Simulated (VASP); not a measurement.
# LaGeIr (I4_1md) in VASP: notebook

The runs below take LaGeIr through single point, with PBE.

All numbers are computed with VASP 6.6.1; they aren't measurements. Logs are shortened: lines on timing, memory, paths and dates and some standing lists are left out, and cuts for length are marked.

## 1. Starting point

It takes space group I4_1md (No. 109, tetragonal). Conventional cell: a = 4.375 Å, b = 4.375 Å, c = 14.235 Å, α = 90.00°, β = 90.00°, γ = 90.00°. Around Ir (site symmetry 2mm) lie 3 Ge at 2.45 to 2.46 Å. Around La (site symmetry 2mm) lie 6 Ir at 3.12 to 3.37 Å and 6 Ge at 3.27 to 3.29 Å. Around Ge (site symmetry 2mm) lie 3 Ir at 2.45 to 2.46 Å.

The cell comes from a database or a generator and needn't be the stable form of this composition.

## 2. Single point, PBE

File INCAR:

```
SYSTEM = LaGeIr
PREC = Accurate ; ENCUT = 520
EDIFF = 1E-6 ; ISMEAR = 0
SIGMA = 0.012 ; LREAL = .FALSE.
LASPH = .TRUE. ; NELM = 60
ALGO = Normal ; ISIF = 2
LWAVE = .FALSE. ; LCHARG = .FALSE.
GGA = PE
```

File KPOINTS:

```
regular mesh
0
G
  9 9 9
  0 0 0
```

File POSCAR:

```
LaGeIr
1.0
   -2.1873930700      2.1873930700      7.1175032000
    2.1873930700     -2.1873930700      7.1175032000
    2.1873930700      2.1873930700     -7.1175032000
Ir La Ge
2 2 2
Direct
    0.0881952000      0.0881952000      0.0000000000
    0.8381952000      0.3381952000      0.5000000000
    0.4943316900      0.4943316900      0.0000000000
    0.2443316900      0.7443316900      0.5000000000
    0.9154731100      0.9154731100      0.0000000000
    0.6654731100      0.1654731100      0.5000000000
```

Potentials or basis: VASP PAW PBE potentials, release 64 (Ir, La, Ge_d).

Command:

```bash
$ cat potpaw_PBE.64/Ir/POTCAR potpaw_PBE.64/La/POTCAR potpaw_PBE.64/Ge_d/POTCAR > POTCAR
$ mpirun -np 1 vasp_std > vasp.out
```

OUTCAR:

```text
SYSTEM = LaGeIr
   PREC = Accurate
   ENCUT = 520
   EDIFF = 1E-6
   ISMEAR = 0
   LREAL = .FALSE.
   LASPH = .TRUE.
   NELM = 60
   ISIF = 2
   GGA = PE

 ion  position               nearest neighbor table
   1  0.088  0.088  0.000-   6 2.45   6 2.45   5 2.46   4 3.12   4 3.12   3 3.37   3 3.37   3 3.37
                             3 3.37
   2  0.838  0.338  0.500-   5 2.45   5 2.45   6 2.46   3 3.12   3 3.12   4 3.37   4 3.37   4 3.37
                             4 3.37
   3  0.494  0.494  0.000-   2 3.12   2 3.12   6 3.27   6 3.27   5 3.29   5 3.29   5 3.29   5 3.29
                             1 3.37   1 3.37   1 3.37   1 3.37
   4  0.244  0.744  0.500-   1 3.12   1 3.12   5 3.27   5 3.27   6 3.29   6 3.29   6 3.29   6 3.29
                             2 3.37   2 3.37   2 3.37   2 3.37
   5  0.915  0.915  0.000-   2 2.45   2 2.45   1 2.46   4 3.27   4 3.27   3 3.29   3 3.29   3 3.29
                             3 3.29
   6  0.665  0.165  0.500-   1 2.45   1 2.45   2 2.46   3 3.27   3 3.27   4 3.29   4 3.29   4 3.29
                             4 3.29

  LATTYP: Found a body centered tetragonal cell.
 ALAT       =     4.3747861400
 C/A-ratio  =     3.2538748054

  Lattice vectors:

 A1 = (  -2.1873930700,   2.1873930700,   7.1175032000)
 A2 = (   2.1873930700,  -2.1873930700,   7.1175032000)
 A3 = (   2.1873930700,   2.1873930700,  -7.1175032000)

Analysis of symmetry for initial positions (statically):
=====================================================================
 Subroutine PRICEL returns:
 Original cell was already a primitive cell.

 Routine SETGRP: Setting up the symmetry group for a
 body centered tetragonal supercell.

 Subroutine GETGRP returns: Found  8 space group operations
 (whereof  4 operations were pure point group operations)
 out of a pool of 16 trial point group operations.

The static configuration has the point symmetry C_2v.
 The point group associated with its full space group is C_4v.

Analysis of symmetry for dynamics (positions and initial velocities):
=====================================================================
 Subroutine PRICEL returns:
 Original cell was already a primitive cell.

 Routine SETGRP: Setting up the symmetry group for a
 body centered tetragonal supercell.

 Subroutine GETGRP returns: Found  8 space group operations
 (whereof  4 operations were pure point group operations)
 out of a pool of 16 trial point group operations.

The dynamic configuration has the point symmetry C_2v.
 The point group associated with its full space group is C_4v.

 Subroutine INISYM returns: Found  8 space group operations
[... 110 lines left out ...]
   NFREE  =      0    steps in history (QN), initial steepest desc. (CG)
   ISIF   =      2    stress and relaxation
   ISYM   =      2    0-nonsym 1-usesym 2-fastsym
   POTIM  = 0.5000    time-step for ionic-motion
   TEBEG  =    0.0;   TEEND  =   0.0 temperature during run
   PSTRESS=    0.0 pullay stress
   NELECT =      68.0000    total number of electrons
   NUPDOWN=      -1.0000    fix difference up-down
   EMIN   =  10.00;   EMAX   =-10.00  energy-range for DOS
   EFERMI =   0.00;   METHOD = LEGACY
   ISMEAR =     0;   SIGMA  =   0.01  broadening in eV -4-tet -1-fermi 0-gaus
   EFERMI_NEDOS =   21; number of points for ismear=-14 and -15
   IALGO  =     38    algorithm
   IMIX   =      4    mixing-type and parameters
     AMIX     =   0.40;   BMIX     =  1.00
     AMIX_MAG =   1.60;   BMIX_MAG =  1.00
  volume/ion in A,a.u.               =      22.70       153.21
  Fermi-wavevector in a.u.,A,eV,Ry     =   1.298666  2.454122 22.946668  1.686533
  Thomas-Fermi vector in A             =   2.429979
   LORBIT       =      0    0 simple, 1 ext, 2 COOP (PROOUT), +10 PAW based schemes
   GGA     = PE    functional components
   LHFCALC =     F    Hartree Fock is set to
   AEXX    =    0.0000 exact exchange contribution
   IVDW    =     0    specifies the selected vdW correction
   LEPSILON=     F    determine dielectric tensor
   LRPA    =     F    only Hartree local field effects (RPA)
 non-spin polarized calculation
 Gauss-broadening in eV      SIGMA  =   0.01
  energy-cutoff  :      520.00
  volume of cell :      136.22
 maximum number of plane-waves:      3715
 NGX is ok and might be reduce to    60
   NGX = 29   NGY = 29   NGZ = 29

 number of electron      68.0000005 magnetization

 Free energy of the ion-electron system (eV)
  ---------------------------------------------------
  ext. energy  EPLUGINS =         0.00000000
  ---------------------------------------------------
  free energy    TOTEN  =       -41.56814531 eV

  energy without entropy =      -41.56779389  energy(sigma->0) =      -41.56796960

 E-fermi :   7.8877     XC(G=0): -11.0106

 val. band max:        7.8743492372   @ k =   0.3333   0.2222   0.1111
 cond. band min:       7.8883367355   @ k =  -0.4444   0.3333  -0.0000
 fundamental gap:      0.0139874983
 Fermi energy:         7.8876565625

 k-point     1 :       0.0000    0.0000    0.0000
  band No.  band energies     occupation
      1     -24.5443      2.00000
      2     -24.5035      2.00000
      3     -16.1994      2.00000
      4     -16.1975      2.00000
      5     -16.1709      2.00000
      6     -16.1709      2.00000
[... 1021 lines left out ...]
     39      10.1712      0.00000
     40      10.2076      0.00000

 [... further k-points ...]

------------------------ aborting loop because EDIFF is reached ----------------------------------------

  FORCE on cell =-STRESS in cart. coord.  units (eV):
  Direction    XX          YY          ZZ          XY          YZ          ZX
  --------------------------------------------------------------------------------------
  -------------------------------------------------------------------------------------
  Total        1.0910895      1.0910895      1.5539906      0.0000000      0.0000000      0.0000000
  in kB       12.8330426     12.8330426     18.2775362      0.0000000      0.0000000      0.0000000
  external PRESSURE =      14.6478738 kB  Pullay stress =       0.0000000 kB

 VOLUME and BASIS-vectors are now :
 -----------------------------------------------------------------------------
  energy-cutoff  :      520.00
  volume of cell :      136.22
      direct lattice vectors                 reciprocal lattice vectors
    -2.187393070  2.187393070  7.117503200     0.000000000  0.228582602  0.070249354
     2.187393070 -2.187393070  7.117503200     0.228582602  0.000000000  0.070249354
     2.187393070  2.187393070 -7.117503200     0.228582602  0.228582602  0.000000000

 POSITION                                       TOTAL-FORCE (eV/Angst)
 -----------------------------------------------------------------------------------
      0.00000      0.00000      1.25546        -0.000000      0.000000      0.016952
      0.00000      2.18739      4.81421         0.000000     -0.000000      0.016952
      0.00000      0.00000      7.03681         0.000000      0.000000      0.000638
      2.18739     -0.00000      3.47806        -0.000000      0.000000      0.000638
      0.00000      0.00000     13.03177         0.000000      0.000000     -0.017590
      0.00000      2.18739      2.35551        -0.000000     -0.000000     -0.017590
 -----------------------------------------------------------------------------------
    total drift:                                0.000000      0.000000     -0.003074

  FREE ENERGIE OF THE ION-ELECTRON SYSTEM (eV)
  ---------------------------------------------------
  free  energy   TOTEN  =       -41.5681453072 eV

  energy  without entropy=      -41.5677938858  energy(sigma->0) =      -41.56796960
```

stdout:

```text
POSCAR found type information on POSCAR IrLaGe
 POSCAR found :  3 types and       6 ions
 scaLAPACK will be used
 LDA part: xc-table for (Slater+PW92), standard interpolation
 POSCAR, INCAR and KPOINTS ok, starting setup
 FFT: planning ... GRIDC
 FFT: planning ... GRID_SOFT
 FFT: planning ... GRID
 WAVECAR not read
 entering main loop
```

It took 14 min on 1 thread of AMD EPYC 9R45 (Zen 5), shared host; peak memory 0.75 GiB.

What came out:

| Item | Value |
| --- | --- |
| Free energy | -41.5681 eV |
| Pressure | 1.5 GPa |
| Largest force | 0.018 eV/Å |
| Band gap on the k mesh | none (metal or under the smearing width) |

Forces in eV/Å, atoms in the order of the input:
```
Ir   0.000  0.000  0.017
Ir   0.000  0.000  0.017
La   0.000  0.000  0.001
La   0.000  0.000  0.001
Ge   0.000  0.000 -0.018
Ge   0.000  0.000 -0.018
```

## 3. Single point, PBE

File INCAR:

```
SYSTEM = LaGeIr
PREC     = Accurate       ! precision mode
ENCUT    = 520            ! plane-wave cutoff, eV
EDIFF    = 1E-7           ! SCF threshold, eV
ISMEAR   = 0              ! smearing method
SIGMA    = 0.011          ! smearing width, eV
LREAL    = .False.        ! projectors in reciprocal space
LASPH    = .True.         ! aspherical terms in the spheres
NELM     = 100            ! most SCF steps
ALGO     = Normal         ! electronic algorithm
ISIF     = 2              ! what is computed and relaxed
LWAVE    = .False.        ! write WAVECAR
LCHARG   = .False.        ! write CHGCAR
GGA      = PE             ! functional
```

File KPOINTS:

```
regular mesh
0
Gamma
  9 9 9
  0 0 0
```

POSCAR is that of step 2.

Potentials or basis: VASP PAW PBE potentials, release 64 (Ir, La, Ge_d).

Command:

```bash
$ cat potpaw_PBE.64/Ir/POTCAR potpaw_PBE.64/La/POTCAR potpaw_PBE.64/Ge_d/POTCAR > POTCAR
$ mpirun -np 1 vasp_std > vasp.out
```

OUTCAR:

```text
SYSTEM = LaGeIr
   PREC = Accurate
   ENCUT = 520
   EDIFF = 1E-7
   ISMEAR = 0
   LREAL = .False.
   LASPH = .True.
   NELM = 100
   ISIF = 2
   GGA = PE

 ion  position               nearest neighbor table
   1  0.088  0.088  0.000-   6 2.45   6 2.45   5 2.46   4 3.12   4 3.12   3 3.37   3 3.37   3 3.37
                             3 3.37
   2  0.838  0.338  0.500-   5 2.45   5 2.45   6 2.46   3 3.12   3 3.12   4 3.37   4 3.37   4 3.37
                             4 3.37
   3  0.494  0.494  0.000-   2 3.12   2 3.12   6 3.27   6 3.27   5 3.29   5 3.29   5 3.29   5 3.29
                             1 3.37   1 3.37   1 3.37   1 3.37
[... 1249 lines left out ...]
  -------------------------------------------------------------------------------------
  Total        1.0770395      1.0770395      1.5421494      0.0000000      0.0000000      0.0000000
  in kB       12.6677905     12.6677905     18.1382638      0.0000000      0.0000000      0.0000000
  external PRESSURE =      14.4912816 kB  Pullay stress =       0.0000000 kB

 VOLUME and BASIS-vectors are now :
 -----------------------------------------------------------------------------
  energy-cutoff  :      520.00
  volume of cell :      136.22
      direct lattice vectors                 reciprocal lattice vectors
    -2.187393070  2.187393070  7.117503200     0.000000000  0.228582602  0.070249354
     2.187393070 -2.187393070  7.117503200     0.228582602  0.000000000  0.070249354
     2.187393070  2.187393070 -7.117503200     0.228582602  0.228582602  0.000000000

 POSITION                                       TOTAL-FORCE (eV/Angst)
 -----------------------------------------------------------------------------------
      0.00000      0.00000      1.25546         0.000000      0.000000      0.016446
      0.00000      2.18739      4.81421         0.000000      0.000000      0.016446
      0.00000      0.00000      7.03681        -0.000000     -0.000000      0.000972
      2.18739     -0.00000      3.47806        -0.000000     -0.000000      0.000972
      0.00000      0.00000     13.03177        -0.000000     -0.000000     -0.017418
      0.00000      2.18739      2.35551         0.000000      0.000000     -0.017418
 -----------------------------------------------------------------------------------
    total drift:                                0.000000      0.000000     -0.002320

  FREE ENERGIE OF THE ION-ELECTRON SYSTEM (eV)
  ---------------------------------------------------
  free  energy   TOTEN  =       -41.5681170065 eV

  energy  without entropy=      -41.5678107163  energy(sigma->0) =      -41.56796386
```

OSZICAR:

```text
N       E                     dE             d eps       ncg     rms          rms(c)
DAV:   1     0.765693876840E+03    0.76569E+03   -0.28179E+04  6544   0.339E+03
DAV:   2     0.168712896196E+03   -0.59698E+03   -0.56428E+03  7176   0.752E+02
DAV:   3    -0.743681965792E+01   -0.17615E+03   -0.17340E+03  8640   0.293E+02
DAV:   4    -0.382734301982E+02   -0.30837E+02   -0.29944E+02 10600   0.967E+01
DAV:   5    -0.423350946275E+02   -0.40617E+01   -0.38906E+01 11096   0.383E+01    0.142E+01
DAV:   6    -0.422091257516E+02    0.12597E+00   -0.19110E+01 11632   0.230E+01    0.456E+00
DAV:   7    -0.416423279851E+02    0.56680E+00   -0.55351E+00 11104   0.145E+01    0.421E+00
DAV:   8    -0.415846596417E+02    0.57668E-01   -0.59621E-01 10456   0.497E+00    0.942E-01
DAV:   9    -0.415680987044E+02    0.16561E-01   -0.16948E-01 10888   0.297E+00    0.328E-01
DAV:  10    -0.415680563835E+02    0.42321E-04   -0.96641E-03 10704   0.649E-01    0.965E-02
DAV:  11    -0.415681020388E+02   -0.45655E-04   -0.11791E-03 11328   0.221E-01    0.390E-02
DAV:  12    -0.415681151565E+02   -0.13118E-04   -0.81623E-05 11456   0.632E-02    0.978E-03
DAV:  13    -0.415681171300E+02   -0.19735E-05   -0.13092E-05 11384   0.295E-02    0.413E-03
DAV:  14    -0.415681169044E+02    0.22556E-06   -0.18940E-06  9968   0.111E-02    0.843E-04
DAV:  15    -0.415681170299E+02   -0.12546E-06   -0.13805E-07  4872   0.503E-03    0.348E-04
DAV:  16    -0.415681170065E+02    0.23346E-07   -0.51488E-08  4800   0.345E-03
   1 F= -.41568117E+02 E0= -.41567964E+02  d E =-.306290E-03
```

stdout:

```text
POSCAR found type information on POSCAR IrLaGe
 POSCAR found :  3 types and       6 ions
 scaLAPACK will be used
 LDA part: xc-table for (Slater+PW92), standard interpolation
 POSCAR, INCAR and KPOINTS ok, starting setup
 FFT: planning ... GRIDC
 FFT: planning ... GRID_SOFT
 FFT: planning ... GRID
 WAVECAR not read
 entering main loop
```

Run time: 9.3 min. Hardware: 1 thread of Intel Xeon 6975P-C (Granite Rapids), shared host; peak memory 0.78 GiB.

Results:

* Free energy: -41.5681 eV
* Pressure: 1.4 GPa
* Largest force: 0.017 eV/Å
* Band gap on the k mesh: none (metal or under the smearing width)

Forces in eV/Å, atoms in the order of the input:
```
Ir   0.000  0.000  0.016
Ir   0.000  0.000  0.016
La   0.000  0.000  0.001
La   0.000  0.000  0.001
Ge   0.000  0.000 -0.017
Ge   0.000  0.000 -0.017
```

Levels at points of the mesh, in eV from the Fermi level:
| k point | band 31 | band 32 | band 33 | band 34 | band 35 | band 36 | band 37 | band 38 |
| --- | --- | --- | --- | --- | --- | --- | --- | --- |
| (0.00, 0.00, 0.00) | -1.64 | -0.42 | -0.42 | 0.63 | 0.64 | 0.64 | 1.06 | 1.36 |
